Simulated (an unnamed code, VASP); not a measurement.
# Cross-check of CrAgSe2 between VASP and the unnamed code

Aim: how closely do two programs agree when they are given the same cell, functional and k mesh? The cell comes out of the VASP series on this material, whose earlier steps may have relaxed, scaled or displaced it; both programs get it as it stands.

Program: the unnamed code. Level of theory: plane waves, with VASP 6.6.1 beside it; single point at r2SCAN with rVV10. Results are calculated unless marked as measured.

In doubt: warnings of the run leave room for a lower electronic state, so energies may not be the lowest and differences between runs may mislead.

### 1. The structure

The structure is trigonal, space group R3m (No. 160). The conventional cell has a = 3.682 Å, b = 3.682 Å, c = 21.230 Å, α = 90.00°, β = 90.00°, γ = 120.00°. Nearest to Cr lie 6 Se at 2.46 to 2.59 Å. Nearest to Ag lie 4 Se at 2.46 to 2.85 Å. Nearest to Se lie 1 Ag at 2.46 Å and 3 Cr at 2.59 Å. Nearest to Se lie 3 Cr at 2.46 Å and 3 Ag at 2.85 Å. Farther neighbours and most contacts between anions are not listed.

Structure file:

```xyz
8
Lattice="1.8410 1.0629 7.0767 -1.8410 1.0629 7.0767 0.0000 -4.2516 14.1533" Properties=species:S:1:pos:R:3 pbc="T T T"
Cr    0.0000    0.0000    0.0000
Cr    0.0000   -2.1258    7.0767
Ag    0.0000    0.0000    3.1420
Ag    0.0000   -2.1258   10.2187
Se    0.0000    0.0000    5.6047
Se    0.0000   -2.1258   12.6814
Se    0.0000    0.0000   15.3918
Se    0.0000   -2.1258   22.4684
```

### 2. VASP: single point, r2SCAN with rVV10

A single point gives forces, pressure and levels at one fixed geometry, so differences don't come from the geometry; what else differs is listed under the comparison.

Lines of VASP's logs that name or quote its potential files are left out.

The input, INCAR:

```
SYSTEM = CrAgSe2
PREC = Accurate
ENCUT = 400
EDIFF = 1E-06
NELM = 100
ISMEAR = 0
SIGMA = 0.05
LREAL = .FALSE.
ALGO = Normal
METAGGA = R2SCAN
LUSE_VDW = .TRUE.
IVDW_NL = 2
BPARAM = 11.95
CPARAM = 0.0093
LASPH = .TRUE.
NBANDS = 47
ISPIN = 2
MAGMOM = 3 -3 0 0 0 0 0 0
LMAXMIX = 4
LORBIT = 11
LWAVE = .FALSE.
LCHARG = .FALSE.
KPAR = 8
ISIF = 2
```

The input, POSCAR:

```
CrAgSe2
1.0
    1.8410000000      1.0629018456      7.0766666667
   -1.8410000000      1.0629018456      7.0766666667
    0.0000000000     -4.2516073824     14.1533333334
Cr Ag Se
2 2 4
Direct
    0.0000000000      0.0000000000      0.0000000000
    0.0000000000      0.0000000000      0.5000000000
    0.1480000000      0.1480000000      0.0740000000
    0.1480000000      0.1480000000      0.5740000000
    0.2640000000      0.2640000000      0.1320000000
    0.2640000000      0.2640000000      0.6320000000
    0.7250000000      0.7250000000      0.3625000000
    0.7250000000      0.7250000000      0.8625000000
```

The input, KPOINTS:

```
Automatic mesh
0
Gamma
7 7 4
0 0 0
```

PAW data sets: Cr_pv, Ag and Se (PBE family, release 64).

Started as:

```sh
$ mpirun -np 8 vasp_std
```

Numbers of over 12 decimals in the logs are rounded to 6 here.

The log of the run:

```text
[banner, memory and clock lines left out]
running    8 mpi-ranks, on    1 nodes
 distrk:  each k-point on    1 cores,    8 groups
 distr:  one band on    1 cores,    1 groups

 POSCAR found type information on POSCAR CrAgSe
 POSCAR found :  3 types and       8 ions
|                                                                             |
|           W    W    AA    RRRRR   N    N  II  N    N   GGGG   !!!           |
|           W    W   A  A   R    R  NN   N  II  NN   N  G    G  !!!           |
|           W    W  A    A  R    R  N N  N  II  N N  N  G       !!!           |
|           W WW W  AAAAAA  RRRRR   N  N N  II  N  N N  G  GGG   !            |
|           WW  WW  A    A  R   R   N   NN  II  N   NN  G    G                |
|           W    W  A    A  R    R  N    N  II  N    N   GGGG   !!!           |
|                                                                             |
|     For optimal performance we recommend to set                             |
|       NCORE = 2 up to number-of-cores-per-socket                            |
|     NCORE specifies how many cores store one orbital (NPAR=cpu/NCORE).      |
|     This setting can greatly improve the performance of VASP for DFT.       |
|     The default, NCORE=1 might be grossly inefficient on modern             |
|     multi-core architectures or massively parallel machines. Do your        |
|     Unfortunately you need to use the default for GW and RPA                |
|     calculations (for HF NCORE is supported but not extensively tested      |
|     yet).                                                                   |
|                                                                             |

|                                                                             |
|               ----> ADVICE to this user running VASP <----                  |
|                                                                             |
|     You have switched on vdW-DFT.                                           |
|     This routine was written and supplied by Jiri Klimes. We recommend      |
|     that you carefully read and cite the following publications:            |
|       J. Klimes, D.R. Bowler, A. Michelides                                 |
|          J. Phys.: Cond Matt. 22 022201 (2010)                              |
|       J. Klimes, D.R. Bowler, A. Michelides                                 |
|          Phys. Rev. B. 83, 195131 (2011)                                    |
|     and references therein.                                                 |
|                                                                             |

|                                                                             |
|               ----> ADVICE to this user running VASP <----                  |
|                                                                             |
|     You enforced a specific xc type in the INCAR file but a different       |
|     [... a line on the potential file left out ...]
|     I HOPE YOU KNOW WHAT YOU ARE DOING!                                     |
|                                                                             |

 LDA part: xc-table for (None), standard interpolation
 POSCAR, INCAR and KPOINTS ok, starting setup
 FFT: planning ... GRIDC
 FFT: planning ... GRID_SOFT
 FFT: planning ... GRID
 WAVECAR not read
 entering main loop
       N       E                     dE             d eps       ncg     rms          rms(c)
Total rVV10 correction in eV:      1.8688491    83.1301529
Total rVV10 correction in eV:      1.8688491    83.1301529
Total rVV10 correction in eV:      1.8688491    83.1301529
Total rVV10 correction in eV:      1.8688491    83.1301529
Total rVV10 correction in eV:      1.8688491    83.1301529
Total rVV10 correction in eV:      1.8688491    83.1301529
Total rVV10 correction in eV:      1.8688491    83.1301529
Total rVV10 correction in eV:      1.8688491    83.1301529
DAV:   1     0.429934224976E+03    0.42993E+03   -0.30894E+04 12480   0.120E+03
DAV:   2    -0.109437831041E+03   -0.53937E+03   -0.51616E+03 12003   0.331E+02
DAV:   3    -0.149525458405E+03   -0.40088E+02   -0.39198E+02 13824   0.914E+01
DAV:   4    -0.150529527279E+03   -0.10041E+01   -0.10015E+01 13037   0.147E+01
DAV:   5    -0.150573309201E+03   -0.43782E-01   -0.43726E-01 18813   0.263E+00    0.213E+01
Total rVV10 correction in eV:      1.8365122    83.1301513
Total rVV10 correction in eV:      1.8365122    83.1301513
Total rVV10 correction in eV:      1.8365122    83.1301513
Total rVV10 correction in eV:      1.8365122    83.1301513
Total rVV10 correction in eV:      1.8365122    83.1301513
Total rVV10 correction in eV:      1.8365122    83.1301513
Total rVV10 correction in eV:      1.8365122    83.1301513
Total rVV10 correction in eV:      1.8365122    83.1301513
DAV:   6    -0.135106593433E+03    0.15467E+02   -0.67155E+01 13127   0.580E+01    0.238E+01
Total rVV10 correction in eV:      1.8518312    83.1301512
Total rVV10 correction in eV:      1.8518312    83.1301512
Total rVV10 correction in eV:      1.8518312    83.1301512
Total rVV10 correction in eV:      1.8518312    83.1301512
Total rVV10 correction in eV:      1.8518312    83.1301512
Total rVV10 correction in eV:      1.8518312    83.1301512
Total rVV10 correction in eV:      1.8518312    83.1301512
[...]
Total rVV10 correction in eV:      1.8827255    83.1301511
Total rVV10 correction in eV:      1.8827255    83.1301511
Total rVV10 correction in eV:      1.8827255    83.1301511
Total rVV10 correction in eV:      1.8827255    83.1301511
Total rVV10 correction in eV:      1.8827255    83.1301511
Total rVV10 correction in eV:      1.8827255    83.1301511
Total rVV10 correction in eV:      1.8827255    83.1301511
DAV:  11    -0.132360012299E+03   -0.90724E-03   -0.21841E-02 16966   0.104E+00    0.725E-01
Total rVV10 correction in eV:      1.8823943    83.1301511
Total rVV10 correction in eV:      1.8823943    83.1301511
Total rVV10 correction in eV:      1.8823943    83.1301511
Total rVV10 correction in eV:      1.8823943    83.1301511
Total rVV10 correction in eV:      1.8823943    83.1301511
Total rVV10 correction in eV:      1.8823943    83.1301511
Total rVV10 correction in eV:      1.8823943    83.1301511
Total rVV10 correction in eV:      1.8823943    83.1301511
DAV:  12    -0.132360189178E+03   -0.17688E-03   -0.44468E-03 13759   0.409E-01    0.364E-01
Total rVV10 correction in eV:      1.8822557    83.1301511
Total rVV10 correction in eV:      1.8822557    83.1301511
Total rVV10 correction in eV:      1.8822557    83.1301511
Total rVV10 correction in eV:      1.8822557    83.1301511
Total rVV10 correction in eV:      1.8822557    83.1301511
Total rVV10 correction in eV:      1.8822557    83.1301511
Total rVV10 correction in eV:      1.8822557    83.1301511
Total rVV10 correction in eV:      1.8822557    83.1301511
DAV:  13    -0.132360079538E+03    0.10964E-03   -0.10768E-03 13912   0.173E-01    0.168E-01
Total rVV10 correction in eV:      1.8825264    83.1301511
Total rVV10 correction in eV:      1.8825264    83.1301511
Total rVV10 correction in eV:      1.8825264    83.1301511
Total rVV10 correction in eV:      1.8825264    83.1301511
Total rVV10 correction in eV:      1.8825264    83.1301511
Total rVV10 correction in eV:      1.8825264    83.1301511
Total rVV10 correction in eV:      1.8825264    83.1301511
Total rVV10 correction in eV:      1.8825264    83.1301511
DAV:  14    -0.132359987516E+03    0.92021E-04   -0.14822E-04 15432   0.707E-02    0.595E-02
Total rVV10 correction in eV:      1.8826176    83.1301511
Total rVV10 correction in eV:      1.8826176    83.1301511
Total rVV10 correction in eV:      1.8826176    83.1301511
Total rVV10 correction in eV:      1.8826176    83.1301511
Total rVV10 correction in eV:      1.8826176    83.1301511
Total rVV10 correction in eV:      1.8826176    83.1301511
Total rVV10 correction in eV:      1.8826176    83.1301511
Total rVV10 correction in eV:      1.8826176    83.1301511
DAV:  15    -0.132360026249E+03   -0.38733E-04   -0.39148E-05 14464   0.325E-02    0.299E-02
Total rVV10 correction in eV:      1.8826900    83.1301511
Total rVV10 correction in eV:      1.8826900    83.1301511
Total rVV10 correction in eV:      1.8826900    83.1301511
Total rVV10 correction in eV:      1.8826900    83.1301511
Total rVV10 correction in eV:      1.8826900    83.1301511
Total rVV10 correction in eV:      1.8826900    83.1301511
Total rVV10 correction in eV:      1.8826900    83.1301511
Total rVV10 correction in eV:      1.8826900    83.1301511
DAV:  16    -0.132360006241E+03    0.20008E-04   -0.13285E-05 13430   0.233E-02    0.114E-02
Total rVV10 correction in eV:      1.8827108    83.1301511
Total rVV10 correction in eV:      1.8827108    83.1301511
Total rVV10 correction in eV:      1.8827108    83.1301511
Total rVV10 correction in eV:      1.8827108    83.1301511
Total rVV10 correction in eV:      1.8827108    83.1301511
Total rVV10 correction in eV:      1.8827108    83.1301511
Total rVV10 correction in eV:      1.8827108    83.1301511
Total rVV10 correction in eV:      1.8827108    83.1301511
DAV:  17    -0.132360007871E+03   -0.16298E-05   -0.20581E-06  9008   0.982E-03    0.539E-03
Total rVV10 correction in eV:      1.8827071    83.1301511
Total rVV10 correction in eV:      1.8827071    83.1301511
Total rVV10 correction in eV:      1.8827071    83.1301511
Total rVV10 correction in eV:      1.8827071    83.1301511
Total rVV10 correction in eV:      1.8827071    83.1301511
Total rVV10 correction in eV:      1.8827071    83.1301511
Total rVV10 correction in eV:      1.8827071    83.1301511
Total rVV10 correction in eV:      1.8827071    83.1301511
DAV:  18    -0.132360012890E+03   -0.50184E-05   -0.20792E-07  6837   0.342E-03    0.340E-03
Total rVV10 correction in eV:      1.8827060    83.1301511
Total rVV10 correction in eV:      1.8827060    83.1301511
Total rVV10 correction in eV:      1.8827060    83.1301511
Total rVV10 correction in eV:      1.8827060    83.1301511
Total rVV10 correction in eV:      1.8827060    83.1301511
Total rVV10 correction in eV:      1.8827060    83.1301511
Total rVV10 correction in eV:      1.8827060    83.1301511
Total rVV10 correction in eV:      1.8827060    83.1301511
DAV:  19    -0.132360010869E+03    0.20211E-05   -0.91040E-08  6858   0.178E-03    0.150E-03
Total rVV10 correction in eV:      1.8827036    83.1301511
Total rVV10 correction in eV:      1.8827036    83.1301511
Total rVV10 correction in eV:      1.8827036    83.1301511
Total rVV10 correction in eV:      1.8827036    83.1301511
Total rVV10 correction in eV:      1.8827036    83.1301511
Total rVV10 correction in eV:      1.8827036    83.1301511
Total rVV10 correction in eV:      1.8827036    83.1301511
Total rVV10 correction in eV:      1.8827036    83.1301511
DAV:  20    -0.132360011040E+03   -0.17156E-06   -0.51835E-08  6739   0.166E-03
Total rVV10 correction in eV:      1.8827002    83.1301511
Total rVV10 correction in eV:      1.8827002    83.1301511
Total rVV10 correction in eV:      1.8827002    83.1301511
Total rVV10 correction in eV:      1.8827002    83.1301511
Total rVV10 correction in eV:      1.8827002    83.1301511
Total rVV10 correction in eV:      1.8827002    83.1301511
Total rVV10 correction in eV:      1.8827002    83.1301511
Total rVV10 correction in eV:      1.8827002    83.1301511
Total rVV10 correction in eV:      1.8827025    83.1301511
Total rVV10 correction in eV:      1.8827025    83.1301511
Total rVV10 correction in eV:      1.8827025    83.1301511
Total rVV10 correction in eV:      1.8827025    83.1301511
Total rVV10 correction in eV:      1.8827025    83.1301511
Total rVV10 correction in eV:      1.8827025    83.1301511
Total rVV10 correction in eV:      1.8827025    83.1301511
Total rVV10 correction in eV:      1.8827025    83.1301511
   1 F= -.13236001E+03 E0= -.13236001E+03  d E =-.443336E-13  mag=    -0.0000
```

[end of part 1 of 3]

[Lines on the potential files, build, host, timing and source positions are cut from VASP's logs without a mark.]

[Logs are printed without paths, hosts, clocks, repeated set-up lines and the standing remarks that a program may print on its own settings, such as how far it seeks lower states.]

[Hosts, paths, dates, database ids (printed as entryN), source tags and the programs' standing remarks are cut or masked in the printed files.]
